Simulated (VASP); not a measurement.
# LiRh (P-6m2) in VASP: further runs

Runs on LiRh. Level: PBEsol. Tasks: single point.

Everything below comes from runs of VASP 6.6.1. Logs are shortened: lines on timing, memory, paths and dates and some standing lists are left out, and cuts for length are marked.

## (1) The cell of the first run

The structure is hexagonal, space group P-6m2 (No. 187). The conventional cell has a = 2.783 Å, b = 2.783 Å, c = 4.170 Å, α = 90.00°, β = 90.00°, γ = 120.00°. Li (site symmetry -6m2) has 6 Rh at 2.63 Å and 6 Li at 2.78 Å within 3.5 Å. Within 3.5 Å of Rh (site symmetry -6m2) lie 6 Li at 2.63 Å and 6 Rh at 2.78 Å.

## (2) Single point, PBEsol (biaxial strain in the a-b plane: +6.0 %)

Input file INCAR:

```
SYSTEM = LiRh
ALGO = Normal
EDIFF = 1E-6
ENCUT = 520
GGA = PS
ISIF = 2
ISMEAR = 0
LASPH = .TRUE.
LCHARG = .TRUE.
LELF = .TRUE.
LREAL = .FALSE.
LVHAR = .TRUE.
LWAVE = .FALSE.
NBANDS = 16
NELM = 100
PREC = Accurate
SIGMA = 0.1
```

Input file KPOINTS:

```
k-points
0
G
  18 18 10
  0 0 0
```

Input file POSCAR:

```
LiRh
1.0
    2.7831968970      0.0000000000      0.0000000000
   -1.3915984485      2.4103192166      0.0000000000
    0.0000000000      0.0000000000      4.1702601535
Li Rh
1 1
Direct
    0.0000000000      0.0000000000      0.5000000000
    0.6666666667      0.3333333333      0.0000000000
```

Potentials or basis: VASP PAW PBE potentials, release 64 (Li_sv, Rh_pv).

On the command line:

```console
$ cat potpaw_PBE.64/Li_sv/POTCAR potpaw_PBE.64/Rh_pv/POTCAR > POTCAR
$ mpirun -np 1 vasp_std > vasp.out
```

OUTCAR:

```text
SYSTEM = LiRh
   EDIFF = 1E-6
   ENCUT = 520
   GGA = PS
   ISIF = 2
   ISMEAR = 0
   LASPH = .TRUE.
   LREAL = .FALSE.
   NELM = 100
   PREC = Accurate

 ion  position               nearest neighbor table
   1  0.000  0.000  0.500-   2 2.63   2 2.63   2 2.63   2 2.63   2 2.63   2 2.63
   2  0.667  0.333  0.000-   1 2.63   1 2.63   1 2.63   1 2.63   1 2.63   1 2.63

  LATTYP: Found a hexagonal cell.
 ALAT       =     2.7831968970
 C/A-ratio  =     1.4983705098

  Lattice vectors:

 A1 = (   2.7831968970,   0.0000000000,   0.0000000000)
 A2 = (  -1.3915984485,   2.4103192166,   0.0000000000)
 A3 = (   0.0000000000,   0.0000000000,   4.1702601535)

Analysis of symmetry for initial positions (statically):
=====================================================================
 Subroutine PRICEL returns:
 Original cell was already a primitive cell.

 Routine SETGRP: Setting up the symmetry group for a
 hexagonal supercell.

 Subroutine GETGRP returns: Found 12 space group operations
 (whereof 12 operations were pure point group operations)
 out of a pool of 24 trial point group operations.

The static configuration has the point symmetry D_3h.

Analysis of symmetry for dynamics (positions and initial velocities):
=====================================================================
 Subroutine PRICEL returns:
 Original cell was already a primitive cell.

 Routine SETGRP: Setting up the symmetry group for a
 hexagonal supercell.

 Subroutine GETGRP returns: Found 12 space group operations
 (whereof 12 operations were pure point group operations)
 out of a pool of 24 trial point group operations.

The dynamic configuration has the point symmetry D_3h.

 Subroutine INISYM returns: Found 12 space group operations
 (whereof 12 operations are pure point group operations),
 and found     1 'primitive' translations

----------------------------------------------------------------------------------------

                                     Primitive cell

  volume of cell :      27.9757

  direct lattice vectors                    reciprocal lattice vectors
     2.783196897  0.000000000  0.000000000     0.359299050  0.207441403  0.000000000
    -1.391598448  2.410319217  0.000000000     0.000000000  0.414882806  0.000000000
     0.000000000  0.000000000  4.170260154     0.000000000  0.000000000  0.239793194

  length of vectors
     2.783196897  2.783196897  4.170260154     0.414882806  0.414882806  0.239793194

  position of ions in fractional coordinates (direct lattice)
     0.000000000  0.000000000  0.500000000
     0.666666667  0.333333333  0.000000000

  ion indices of the primitive-cell ions
   primitive index   ion index
                 1           1
                 2           2

----------------------------------------------------------------------------------------

 KPOINTS: k-points

Automatic generation of k-mesh.
 Grid dimensions read from file:
 generate k-points for:   18   18   10

 Generating k-lattice:

  Cartesian coordinates                     Fractional coordinates (reciprocal lattice)
     0.019961058  0.011524522  0.000000000     0.055555556 -0.000000000  0.000000000
     0.000000000  0.023049045  0.000000000     0.000000000  0.055555556  0.000000000
     0.000000000  0.000000000  0.023979319     0.000000000  0.000000000  0.100000000

  Length of vectors
     0.023049045  0.023049045  0.023979319

  Shift w.r.t. Gamma in fractional coordinates (k-lattice)
     0.000000000  0.000000000  0.000000000

 Subroutine IBZKPT returns following result:
 ===========================================

 Found    222 irreducible k-points:

 Following reciprocal coordinates:
            Coordinates               Weight
  0.000000  0.000000  0.000000      1.000000
  0.055556  0.000000  0.000000      6.000000
  0.111111  0.000000  0.000000      6.000000
  0.166667  0.000000  0.000000      6.000000
  0.222222 -0.000000  0.000000      6.000000
  0.277778 -0.000000  0.000000      6.000000
[... 16 lines left out ...]
  0.333333  0.111111  0.000000     12.000000
  0.388889  0.111111  0.000000     12.000000
 [... further k-points ...]
   k-points           NKPTS =    222   k-points in BZ     NKDIM =    222   number of bands    NBANDS=     16
   number of dos      NEDOS =    301   number of ions     NIONS =      2
   total plane-waves  NPLWV =  18432
   dimension x,y,z NGX =    24 NGY =   24 NGZ =   32
   dimension x,y,z NGXF=    48 NGYF=   48 NGZF=   64
   ions per type =               1   1
   NGX,Y,Z   is equivalent  to a cutoff of  14.34, 14.34, 12.76 a.u.
   NGXF,Y,Z  is equivalent  to a cutoff of  28.67, 28.67, 25.51 a.u.
 SYSTEM =  LiRh
   PREC   = accura    normal or accurate (medium, high low for compatibility)
   ISTART =      0    job   : 0-new  1-cont  2-samecut
   ICHARG =      2    charge: 1-file 2-atom 10-const
   ISPIN  =      1    spin polarized calculation?
   LNONCOLLINEAR =      F non collinear calculations
   LSORBIT =      F    spin-orbit coupling
   LASPH  =      T    aspherical Exc in radial PAW
   ENCUT  =  520.0 eV  38.22 Ry    6.18 a.u.   5.17  5.17  7.75*2*pi/ulx,y,z
   NELM   =    100;   NELMIN=  2; NELMDL= -5     # of ELM steps
   EDIFF  = 0.1E-05   stopping-criterion for ELM
   LREAL  =      F    real-space projection
   EDIFFG = 0.1E-04   stopping-criterion for IOM
   NSW    =      0    number of steps for IOM
   IBRION =     -1    ionic relax: 0-MD 1-quasi-New 2-CG
   NFREE  =      0    steps in history (QN), initial steepest desc. (CG)
   ISIF   =      2    stress and relaxation
   ISYM   =      2    0-nonsym 1-usesym 2-fastsym
   POTIM  = 0.5000    time-step for ionic-motion
   TEBEG  =    0.0;   TEEND  =   0.0 temperature during run
   PSTRESS=    0.0 pullay stress
   NELECT =      18.0000    total number of electrons
   NUPDOWN=      -1.0000    fix difference up-down
   EMIN   =  10.00;   EMAX   =-10.00  energy-range for DOS
   EFERMI =   0.00;   METHOD = LEGACY
   ISMEAR =     0;   SIGMA  =   0.10  broadening in eV -4-tet -1-fermi 0-gaus
   EFERMI_NEDOS =   21; number of points for ismear=-14 and -15
   IALGO  =     38    algorithm
   IMIX   =      4    mixing-type and parameters
     AMIX     =   0.40;   BMIX     =  1.00
     AMIX_MAG =   1.60;   BMIX_MAG =  1.00
  volume/ion in A,a.u.               =      13.99        94.39
  Fermi-wavevector in a.u.,A,eV,Ry     =   1.413313  2.670775 27.177019  1.997455
  Thomas-Fermi vector in A             =   2.534972
   LORBIT       =      0    0 simple, 1 ext, 2 COOP (PROOUT), +10 PAW based schemes
   GGA     = PS    functional components
   LHFCALC =     F    Hartree Fock is set to
   AEXX    =    0.0000 exact exchange contribution
   IVDW    =     0    specifies the selected vdW correction
   LEPSILON=     F    determine dielectric tensor
   LRPA    =     F    only Hartree local field effects (RPA)
 non-spin polarized calculation
 Gauss-broadening in eV      SIGMA  =   0.10
  energy-cutoff  :      520.00
  volume of cell :       27.98
 maximum number of plane-waves:       767
 NGX is ok and might be reduce to    24
   NGX = 11   NGY = 11   NGZ = 15

 number of electron      17.9999995 magnetization

 Free energy of the ion-electron system (eV)
  ---------------------------------------------------
  ext. energy  EPLUGINS =         0.00000000
  ---------------------------------------------------
  free energy    TOTEN  =       -10.18061438 eV

  energy without entropy =      -10.17229851  energy(sigma->0) =      -10.17645644

 E-fermi :   5.5948     XC(G=0): -11.1346

 val. band max:        5.5923751379   @ k =   0.1667   0.0556   0.2000
 cond. band min:       5.5991617526   @ k =   0.3889   0.1111   0.5000
 fundamental gap:      0.0067866147
 Fermi energy:         5.5947685645

 k-point     1 :       0.0000    0.0000    0.0000
  band No.  band energies     occupation
      1     -39.8513      2.00000
      2     -39.8513      2.00000
      3     -39.6890      2.00000
      4     -38.5174      2.00000
      5       0.2295      2.00000
      6       2.6795      2.00000
[... 8 lines left out ...]
     15      22.6626      0.00000
     16      26.1742      0.00000

 k-point     2 :       0.0556    0.0000    0.0000
  band No.  band energies     occupation
      1     -39.8636      2.00000
      2     -39.8543      2.00000
      3     -39.6873      2.00000
      4     -38.5162      2.00000
      5       0.3266      2.00000
      6       2.7151      2.00000
[... 8 lines left out ...]
     15      22.8583      0.00000
     16      26.0919      0.00000

 k-point     3 :       0.1111    0.0000    0.0000
  band No.  band energies     occupation
      1     -39.8989      2.00000
      2     -39.8627      2.00000
      3     -39.6826      2.00000
      4     -38.5123      2.00000
      5       0.6069      2.00000
      6       2.8159      2.00000
[... 8 lines left out ...]
     15      23.1732      0.00000
     16      26.1766      0.00000

 k-point     4 :       0.1667    0.0000    0.0000
  band No.  band energies     occupation
      1     -39.9526      2.00000
      2     -39.8756      2.00000
      3     -39.6753      2.00000
      4     -38.5066      2.00000
      5       1.0285      2.00000
      6       2.9455      2.00000
[... 8 lines left out ...]
     15      23.5190      0.00000
     16      24.7124      0.00000
[... 324 lines left out ...]
 k-point    22 :       0.2778    0.1111    0.0000
  band No.  band energies     occupation
      1     -40.1498      2.00000
      2     -39.9471      2.00000
      3     -39.6455      2.00000
      4     -38.4835      2.00000
      5       2.1455      2.00000
      6       3.2449      2.00000
[... 8 lines left out ...]
     15      20.7218      0.00000
     16      23.0555      0.00000

 k-point    23 :       0.3333    0.1111    0.0000
  band No.  band energies     occupation
      1     -40.1947      2.00000
      2     -39.9632      2.00000
      3     -39.6386      2.00000
      4     -38.4783      2.00000
      5       2.0222      2.00000
      6       3.0459      2.00000
[... 8 lines left out ...]
     15      19.7023      0.00000
     16      21.7653      0.00000

 k-point    24 :       0.3889    0.1111    0.0000
  band No.  band energies     occupation
      1     -40.2239      2.00000
      2     -39.9737      2.00000
      3     -39.6341      2.00000
      4     -38.4748      2.00000
      5       1.9200      2.00000
      6       2.9256      2.00000
[... 8 lines left out ...]
     15      18.8737      0.00000
     16      20.8222      0.00000

 [... further k-points ...]

------------------------ aborting loop because EDIFF is reached ----------------------------------------

  FORCE on cell =-STRESS in cart. coord.  units (eV):
  Direction    XX          YY          ZZ          XY          YZ          ZX
  --------------------------------------------------------------------------------------
  -------------------------------------------------------------------------------------
  Total       -2.9898360     -2.9898360      0.4064013      0.0000000     -0.0000000      0.0000000
  in kB     -171.2286004   -171.2286004     23.2746951      0.0000000     -0.0000000      0.0000000
  external PRESSURE =    -106.3941686 kB  Pullay stress =       0.0000000 kB

 VOLUME and BASIS-vectors are now :
 -----------------------------------------------------------------------------
  energy-cutoff  :      520.00
  volume of cell :       27.98
      direct lattice vectors                 reciprocal lattice vectors
     2.783196897  0.000000000  0.000000000     0.359299050  0.207441403  0.000000000
    -1.391598448  2.410319217  0.000000000     0.000000000  0.414882806  0.000000000
     0.000000000  0.000000000  4.170260154     0.000000000  0.000000000  0.239793194

 POSITION                                       TOTAL-FORCE (eV/Angst)
 -----------------------------------------------------------------------------------
      0.00000      0.00000      2.08513        -0.000000      0.000000      0.000000
      1.39160      0.80344      0.00000         0.000000     -0.000000      0.000000
 -----------------------------------------------------------------------------------
    total drift:                               -0.000000      0.000000      0.000000

  FREE ENERGIE OF THE ION-ELECTRON SYSTEM (eV)
  ---------------------------------------------------
  free  energy   TOTEN  =       -10.1806143766 eV

  energy  without entropy=      -10.1722985109  energy(sigma->0) =      -10.17645644
```

Run time: 73 s. Hardware: 1 thread of Intel Xeon 8259CL, shared host; peak memory 0.22 GiB.

Results:

```
Free energy            : -10.1806 eV
Band gap on the k mesh : zero (bands 9 and 10 overlap by 1.46 eV)
```

Levels at points of the mesh, in eV from the Fermi level:
```tsv
k point	band 6	band 7	band 8	band 9	band 10	band 11	band 12	band 13
(0.00, 0.00, 0.00)	-2.92	-1.69	-1.69	0.25	0.25	1.85	8.66	16.98
(0.50, 0.00, 0.00)	-2.82	-1.76	-0.31	1.22	1.44	4.74	8.56	10.36
(0.00, 0.00, 0.50)	-1.67	-1.67	-1.52	-1.40	0.19	0.19	13.54	15.81
(0.50, 0.00, 0.50)	-3.08	-0.44	-0.36	1.23	2.18	2.31	7.54	8.68
```

Caveat: the cell differs from its parent crystal (biaxial strain in the a-b plane: +6.0 %); the cutoff is under 1.25 times the usual one of these potentials, so pressure, stress and relaxed cells hold a basis-set (Pulay) error; the PAW data sets were made with another functional, which shifts forces and pressure a little.

## (3) Single point, PBEsol (biaxial strain in the a-b plane: +6.0 %, then relaxed in part)

Input file INCAR:

```
PREC = Accurate
ENCUT = 520
EDIFF = 1E-6
ISMEAR = 0
SIGMA = 0.1
LREAL = False
LASPH = True
NELM = 80
ALGO = Normal
ISIF = 2
LWAVE = False
LCHARG = False
GGA = PS
NBANDS = 16
```

Input file KPOINTS:

```
Automatic mesh
0
Gamma
  18 18 10
```

POSCAR, as its differences from that of step 2:

```diff
@@ -4,3 +4,3 @@
    -1.3915984485      2.4103192166      0.0000000000
-    0.0000000000      0.0000000000      4.1702601535
+    0.0000000000      0.0000000000      4.2388663733
 Li Rh
```

Potentials or basis: VASP PAW PBE potentials, release 64 (Li_sv, Rh_pv).

On the command line:

```console
$ cat potpaw_PBE.64/Li_sv/POTCAR potpaw_PBE.64/Rh_pv/POTCAR > POTCAR
$ mpirun -np 1 vasp_std > vasp.out
```

It took 73 s on 1 thread of Intel Xeon 8259CL, shared host; peak memory 0.22 GiB.

It converged, with:

```yaml
Free_energy: -10.1845 eV
Band_gap_on_the_k_mesh: zero (bands 9 and 10 overlap by 1.44 eV)
```

Levels at points of the mesh, in eV from the Fermi level:
```
           k point  band 6  band 7  band 8  band 9  band 10  band 11  band 12  band 13
(0.00, 0.00, 0.00)   -2.92   -1.69   -1.69    0.25     0.25     1.66     8.27    16.98
(0.50, 0.00, 0.00)   -2.83   -1.72   -0.31    1.22     1.45     4.66     8.35    10.15
(0.00, 0.00, 0.50)   -1.67   -1.67   -1.61   -1.47     0.20     0.20    13.13    15.44
(0.50, 0.00, 0.50)   -3.06   -0.43   -0.41    1.22     2.13     2.30     7.46     8.49
```

Caveat: the cell differs from its parent crystal (biaxial strain in the a-b plane: +6.0 %, then relaxed in part); the cutoff is under 1.25 times the usual one of these potentials, so pressure, stress and relaxed cells hold a basis-set (Pulay) error; the PAW data sets were made with another functional, which shifts forces and pressure a little.
